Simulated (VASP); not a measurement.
# MnIr (P4/mmm) in VASP: single point with PBEsol

Aim: the single point of MnIr with PBEsol.

Program: VASP 6.6.1. These are calculated values, not measurements. Logs are shortened: lines on timing, memory, paths and dates and some standing lists are left out, and cuts for length are marked.

## 1. The cell of the first run

The structure is tetragonal, space group P4/mmm (No. 123). The conventional cell has a = 2.726 Å, b = 2.726 Å, c = 3.643 Å, α = 90.00°, β = 90.00°, γ = 90.00°. Within 3.5 Å of Mn (site symmetry 4/mmm) lie 8 Ir at 2.65 Å and 4 Mn at 2.73 Å. Within 3.5 Å of Ir (site symmetry 4/mmm) lie 8 Mn at 2.65 Å and 4 Ir at 2.73 Å.

## 2. Single point, PBEsol

INCAR

```
SYSTEM = MnIr
ALGO = Normal ; EDIFF = 1E-6
ENCUT = 520 ; GGA = PS
ISIF = 2 ; ISMEAR = -1
LASPH = .TRUE. ; LCHARG = .FALSE.
LREAL = .FALSE. ; LWAVE = .FALSE.
NBANDS = 30 ; NELM = 80
PREC = Accurate ; SIGMA = 0.03
```

KPOINTS

```
k-points
0
G
  10 10 10
  0 0 0
```

POSCAR

```
MnIr
1.0
    2.7258966415     -2.7258966415      0.0000000000
    2.7258966415      2.7258966415      0.0000000000
    2.7258966415      0.0000000000      3.6430000000
Mn Ir
2 2
Direct
    0.7500000000      0.2500000000      0.5000000000
    0.2500000000      0.7500000000      0.5000000000
    0.0000000000      0.0000000000      0.0000000000
    0.5000000000      0.5000000000      0.0000000000
```

Potentials or basis: VASP PAW PBE potentials, release 64 (Mn_pv, Ir).

The run is started by

```
cat potpaw_PBE.64/Mn_pv/POTCAR potpaw_PBE.64/Ir/POTCAR > POTCAR
mpirun -np 1 vasp_std > vasp.out
```

OUTCAR:

```text
SYSTEM = MnIr
   EDIFF = 1E-6
   ENCUT = 520
   GGA = PS
   ISIF = 2
   ISMEAR = -1
   LASPH = .TRUE.
   LREAL = .FALSE.
   NELM = 80
   PREC = Accurate

 ion  position               nearest neighbor table
   1  0.750  0.250  0.500-   4 2.65   3 2.65   3 2.65   4 2.65   3 2.65   4 2.65   4 2.65   3 2.65
                             2 2.73   2 2.73   2 2.73   2 2.73
   2  0.250  0.750  0.500-   3 2.65   4 2.65   3 2.65   4 2.65   3 2.65   4 2.65   3 2.65   4 2.65
                             1 2.73   1 2.73   1 2.73   1 2.73
   3  0.000  0.000  0.000-   1 2.65   2 2.65   1 2.65   2 2.65   1 2.65   2 2.65   1 2.65   2 2.65
                             4 2.73   4 2.73   4 2.73   4 2.73
   4  0.500  0.500  0.000-   2 2.65   1 2.65   1 2.65   2 2.65   1 2.65   2 2.65   2 2.65   1 2.65
                             3 2.73   3 2.73   3 2.73   3 2.73

  LATTYP: Found a body centered tetragonal cell.
 ALAT       =     3.8550000000
 C/A-ratio  =     1.8900129702

  Lattice vectors:

 A1 = (   0.0000000000,  -2.7258966415,  -3.6430000000)
 A2 = (   0.0000000000,   2.7258966415,  -3.6430000000)
 A3 = (   2.7258966415,   0.0000000000,   3.6430000000)

Analysis of symmetry for initial positions (statically):
=====================================================================
 Subroutine PRICEL returns following result:

  LATTYP: Found a simple tetragonal cell.
 ALAT       =     2.7258966415
 C/A-ratio  =     1.3364409877

  Lattice vectors:

 A1 = (   0.0000000000,  -2.7258966415,   0.0000000000)
 A2 = (   2.7258966415,   0.0000000000,   0.0000000000)
 A3 = (   0.0000000000,   0.0000000000,   3.6430000000)

   2 primitive cells build up your supercell.

 Routine SETGRP: Setting up the symmetry group for a
 body centered tetragonal supercell.

 Subroutine GETGRP returns: Found 16 space group operations
 (whereof 16 operations were pure point group operations)
 out of a pool of 16 trial point group operations.

The static configuration has the point symmetry D_4h.

Analysis of symmetry for dynamics (positions and initial velocities):
=====================================================================
 Subroutine PRICEL returns following result:

  LATTYP: Found a simple tetragonal cell.
 ALAT       =     2.7258966415
 C/A-ratio  =     1.3364409877

  Lattice vectors:

 A1 = (   0.0000000000,  -2.7258966415,   0.0000000000)
 A2 = (   2.7258966415,   0.0000000000,   0.0000000000)
 A3 = (   0.0000000000,   0.0000000000,   3.6430000000)

   2 primitive cells build up your supercell.

 Routine SETGRP: Setting up the symmetry group for a
 body centered tetragonal supercell.

 Subroutine GETGRP returns: Found 16 space group operations
 (whereof 16 operations were pure point group operations)
 out of a pool of 16 trial point group operations.

The dynamic configuration has the point symmetry D_4h.

 Subroutine INISYM returns: Found 16 space group operations
 (whereof 16 operations are pure point group operations),
 and found     2 'primitive' translations

----------------------------------------------------------------------------------------

                                     Primitive cell

  volume of cell :      27.0694

  direct lattice vectors                    reciprocal lattice vectors
     0.000000000 -2.725896641  0.000000000     0.000000000 -0.366851767  0.000000000
     2.725896641  0.000000000  0.000000000     0.366851767  0.000000000  0.000000000
     0.000000000  0.000000000  3.643000000     0.000000000  0.000000000  0.274499039

  length of vectors
     2.725896641  2.725896641  3.643000000     0.366851767  0.366851767  0.274499039

  position of ions in fractional coordinates (direct lattice)
     0.500000000  0.500000000  0.500000000
     0.000000000  0.000000000  0.000000000

  ion indices of the primitive-cell ions
   primitive index   ion index
                 1           1
                 2           3

----------------------------------------------------------------------------------------

 KPOINTS: k-points

Automatic generation of k-mesh.
 Grid dimensions read from file:
 generate k-points for:   10   10   10

 Generating k-lattice:

  Cartesian coordinates                     Fractional coordinates (reciprocal lattice)
     0.018342588 -0.018342588 -0.013724952     0.100000000  0.000000000 -0.000000000
     0.018342588  0.018342588 -0.013724952     0.000000000  0.100000000 -0.000000000
     0.000000000  0.000000000  0.027449904     0.000000000  0.000000000  0.100000000

  Length of vectors
     0.029347494  0.029347494  0.027449904

  Shift w.r.t. Gamma in fractional coordinates (k-lattice)
     0.000000000  0.000000000  0.000000000

 Subroutine IBZKPT returns following result:
 ===========================================

 Found    102 irreducible k-points:

 Following reciprocal coordinates:
            Coordinates               Weight
  0.000000  0.000000  0.000000      1.000000
  0.100000  0.000000 -0.000000      8.000000
  0.200000  0.000000 -0.000000      8.000000
  0.300000  0.000000 -0.000000      8.000000
  0.400000  0.000000 -0.000000      8.000000
  0.500000  0.000000  0.000000      4.000000
[... 16 lines left out ...]
  0.300000  0.300000 -0.000000      8.000000
  0.400000  0.300000 -0.000000     16.000000
 [... further k-points ...]
   k-points           NKPTS =    102   k-points in BZ     NKDIM =    102   number of bands    NBANDS=     30
   number of dos      NEDOS =    301   number of ions     NIONS =      4
   total plane-waves  NPLWV =  32400
   dimension x,y,z NGX =    30 NGY =   30 NGZ =   36
   dimension x,y,z NGXF=    60 NGYF=   60 NGZF=   72
   ions per type =               2   2
   NGX,Y,Z   is equivalent  to a cutoff of  12.94, 12.94, 13.15 a.u.
   NGXF,Y,Z  is equivalent  to a cutoff of  25.87, 25.87, 26.31 a.u.
 SYSTEM =  MnIr
   PREC   = accura    normal or accurate (medium, high low for compatibility)
   ISTART =      0    job   : 0-new  1-cont  2-samecut
   ICHARG =      2    charge: 1-file 2-atom 10-const
   ISPIN  =      1    spin polarized calculation?
   LNONCOLLINEAR =      F non collinear calculations
   LSORBIT =      F    spin-orbit coupling
   LASPH  =      T    aspherical Exc in radial PAW
   ENCUT  =  520.0 eV  38.22 Ry    6.18 a.u.   7.17  7.17  8.46*2*pi/ulx,y,z
   NELM   =     80;   NELMIN=  2; NELMDL= -5     # of ELM steps
   EDIFF  = 0.1E-05   stopping-criterion for ELM
   LREAL  =      F    real-space projection
   EDIFFG = 0.1E-04   stopping-criterion for IOM
   NSW    =      0    number of steps for IOM
   IBRION =     -1    ionic relax: 0-MD 1-quasi-New 2-CG
   NFREE  =      0    steps in history (QN), initial steepest desc. (CG)
   ISIF   =      2    stress and relaxation
   ISYM   =      2    0-nonsym 1-usesym 2-fastsym
   POTIM  = 0.5000    time-step for ionic-motion
   TEBEG  =    0.0;   TEEND  =   0.0 temperature during run
   PSTRESS=    0.0 pullay stress
   NELECT =      44.0000    total number of electrons
   NUPDOWN=      -1.0000    fix difference up-down
   EMIN   =  10.00;   EMAX   =-10.00  energy-range for DOS
   EFERMI =   0.00;   METHOD = LEGACY
   ISMEAR =    -1;   SIGMA  =   0.03  broadening in eV -4-tet -1-fermi 0-gaus
   EFERMI_NEDOS =   21; number of points for ismear=-14 and -15
   IALGO  =     38    algorithm
   IMIX   =      4    mixing-type and parameters
     AMIX     =   0.40;   BMIX     =  1.00
     AMIX_MAG =   1.60;   BMIX_MAG =  1.00
  volume/ion in A,a.u.               =      13.53        91.34
  Fermi-wavevector in a.u.,A,eV,Ry     =   1.527764  2.887056 31.756873  2.334064
  Thomas-Fermi vector in A             =   2.635616
   LORBIT       =      0    0 simple, 1 ext, 2 COOP (PROOUT), +10 PAW based schemes
   GGA     = PS    functional components
   LHFCALC =     F    Hartree Fock is set to
   AEXX    =    0.0000 exact exchange contribution
   IVDW    =     0    specifies the selected vdW correction
   LEPSILON=     F    determine dielectric tensor
   LRPA    =     F    only Hartree local field effects (RPA)
 non-spin polarized calculation
  energy-cutoff  :      520.00
  volume of cell :       54.14
 maximum number of plane-waves:      1471
 NGX is ok and might be reduce to    30
   NGX = 15   NGY = 15   NGZ = 17

 number of electron      43.9999987 magnetization

 Free energy of the ion-electron system (eV)
  ---------------------------------------------------
  ext. energy  EPLUGINS =         0.00000000
  ---------------------------------------------------
  free energy    TOTEN  =       -39.09938242 eV

  energy without entropy =      -39.08029554  energy(sigma->0) =      -39.08983898

 E-fermi :   8.9789     XC(G=0): -13.6365

 val. band max:        8.9747233512   @ k =  -0.1000   0.5000   0.1000
 cond. band min:       8.9792239911   @ k =   0.5000   0.5000   0.1000
 fundamental gap:      0.0045006400
 Fermi energy:         8.9788973045

 k-point     1 :       0.0000    0.0000    0.0000
  band No.  band energies     occupation
      1     -39.0159      2.00000
      2     -39.0111      2.00000
      3     -39.0111      2.00000
      4     -38.9942      2.00000
      5     -38.8692      2.00000
      6     -38.8692      2.00000
[... 22 lines left out ...]
     29      16.9485      0.00000
     30      16.9485      0.00000

 k-point     2 :       0.1000    0.0000   -0.0000
  band No.  band energies     occupation
      1     -39.0157      2.00000
      2     -39.0077      2.00000
      3     -39.0076      2.00000
      4     -38.9946      2.00000
      5     -38.8731      2.00000
      6     -38.8727      2.00000
[... 22 lines left out ...]
     29      15.5410      0.00000
     30      17.0792      0.00000

 k-point     3 :       0.2000    0.0000   -0.0000
  band No.  band energies     occupation
      1     -39.0147      2.00000
      2     -38.9978      2.00000
      3     -38.9975      2.00000
      4     -38.9959      2.00000
      5     -38.8841      2.00000
      6     -38.8827      2.00000
[... 22 lines left out ...]
     29      13.7350      0.00000
     30      16.0914      0.00000

 k-point     4 :       0.3000    0.0000   -0.0000
  band No.  band energies     occupation
      1     -39.0127      2.00000
      2     -38.9984      2.00000
      3     -38.9824      2.00000
      4     -38.9817      2.00000
      5     -38.9007      2.00000
      6     -38.8983      2.00000
[... 22 lines left out ...]
     29      14.2321      0.00000
     30      15.3148      0.00000

 k-point     5 :       0.4000    0.0000   -0.0000
  band No.  band energies     occupation
      1     -39.0096      2.00000
      2     -39.0018      2.00000
      3     -38.9634      2.00000
      4     -38.9619      2.00000
      5     -38.9208      2.00000
      6     -38.9181      2.00000
[... 22 lines left out ...]
     29      14.5672      0.00000
     30      14.9088      0.00000
[... 526 lines left out ...]
     29      13.9056      0.00000
     30      16.0041      0.00000

 k-point    22 :      -0.2000    0.2000    0.0000
  band No.  band energies     occupation
      1     -39.0158      2.00000
      2     -39.0121      2.00000
      3     -38.9982      2.00000
      4     -38.9580      2.00000
      5     -38.9249      2.00000
      6     -38.8649      2.00000
[... 22 lines left out ...]
     29      14.7847      0.00000
     30      15.3567      0.00000

 k-point    23 :       0.3000    0.3000   -0.0000
  band No.  band energies     occupation
      1     -39.0214      2.00000
      2     -39.0117      2.00000
      3     -39.0000      2.00000
      4     -38.9725      2.00000
      5     -38.9097      2.00000
      6     -38.8611      2.00000
[... 22 lines left out ...]
     29      12.4338      0.00000
     30      12.6216      0.00000

 k-point    24 :       0.4000    0.3000   -0.0000
  band No.  band energies     occupation
      1     -39.0206      2.00000
      2     -39.0093      2.00000
      3     -39.0021      2.00000
      4     -38.9933      2.00000
      5     -38.8887      2.00000
      6     -38.8631      2.00000
[... 22 lines left out ...]
     29      12.1758      0.00000
     30      12.8304      0.00000

 [... further k-points ...]
[... 5 lines left out ...]
  --------------------------------------------------------------------------------------
  -------------------------------------------------------------------------------------
  Total       -9.9670984     -9.9670984     -7.0482261      0.0000000     -0.0000000      0.0000000
  in kB     -294.9656163   -294.9656163   -208.5847109      0.0000000     -0.0000000      0.0000000
  external PRESSURE =    -266.1719812 kB  Pullay stress =       0.0000000 kB

 VOLUME and BASIS-vectors are now :
 -----------------------------------------------------------------------------
  energy-cutoff  :      520.00
  volume of cell :       54.14
      direct lattice vectors                 reciprocal lattice vectors
     2.725896641 -2.725896641  0.000000000     0.183425884 -0.183425884 -0.137249520
     2.725896641  2.725896641  0.000000000     0.183425884  0.183425884 -0.137249520
     2.725896641  0.000000000  3.643000000     0.000000000  0.000000000  0.274499039

 POSITION                                       TOTAL-FORCE (eV/Angst)
 -----------------------------------------------------------------------------------
      4.08884     -1.36295      1.82150        -0.000000      0.000000     -0.000000
      4.08884      1.36295      1.82150        -0.000000      0.000000     -0.000000
      0.00000      0.00000      0.00000         0.000000      0.000000     -0.000000
      2.72590      0.00000      0.00000         0.000000     -0.000000      0.000000
 -----------------------------------------------------------------------------------
    total drift:                                0.000000      0.000000     -0.000000

  FREE ENERGIE OF THE ION-ELECTRON SYSTEM (eV)
  ---------------------------------------------------
  free  energy   TOTEN  =       -39.0993824217 eV

  energy  without entropy=      -39.0802955423  energy(sigma->0) =      -39.08983898
```

Run time: 1.7 min. Hardware: 1 thread of Intel Xeon Platinum 8559C (Emerald Rapids), shared host; peak memory 0.28 GiB.

Results:

```yaml
Free_energy: -39.0994 eV
Pressure: -26.6 GPa
Band_gap_on_the_k_mesh: zero (band 22 reaches 9.60 eV, above the bottom of band 23 at 8.59 eV)
```

Levels at points of the mesh, in eV from the Fermi level:
```tsv
k point	band 19	band 20	band 21	band 22	band 23	band 24	band 25	band 26
(0.00, 0.00, 0.00)	-0.78	-0.50	-0.07	0.18	1.12	1.19	1.57	1.57
(0.50, 0.00, 0.00)	-0.46	-0.46	-0.31	-0.31	-0.15	-0.15	0.85	0.85
(0.50, 0.50, 0.00)	-1.13	-0.72	-0.49	-0.11	-0.08	-0.07	0.97	1.20
(0.00, 0.00, 0.50)	-0.34	-0.34	0.18	0.43	1.02	1.12	1.29	1.69
```

Caveat: the PAW data sets were made with another functional, which shifts forces and pressure a little; spin-orbit coupling is left out, which moves the levels of the heavy elements. Spin polarisation is off, so any magnetic state and its effect on volume and gap are missing.
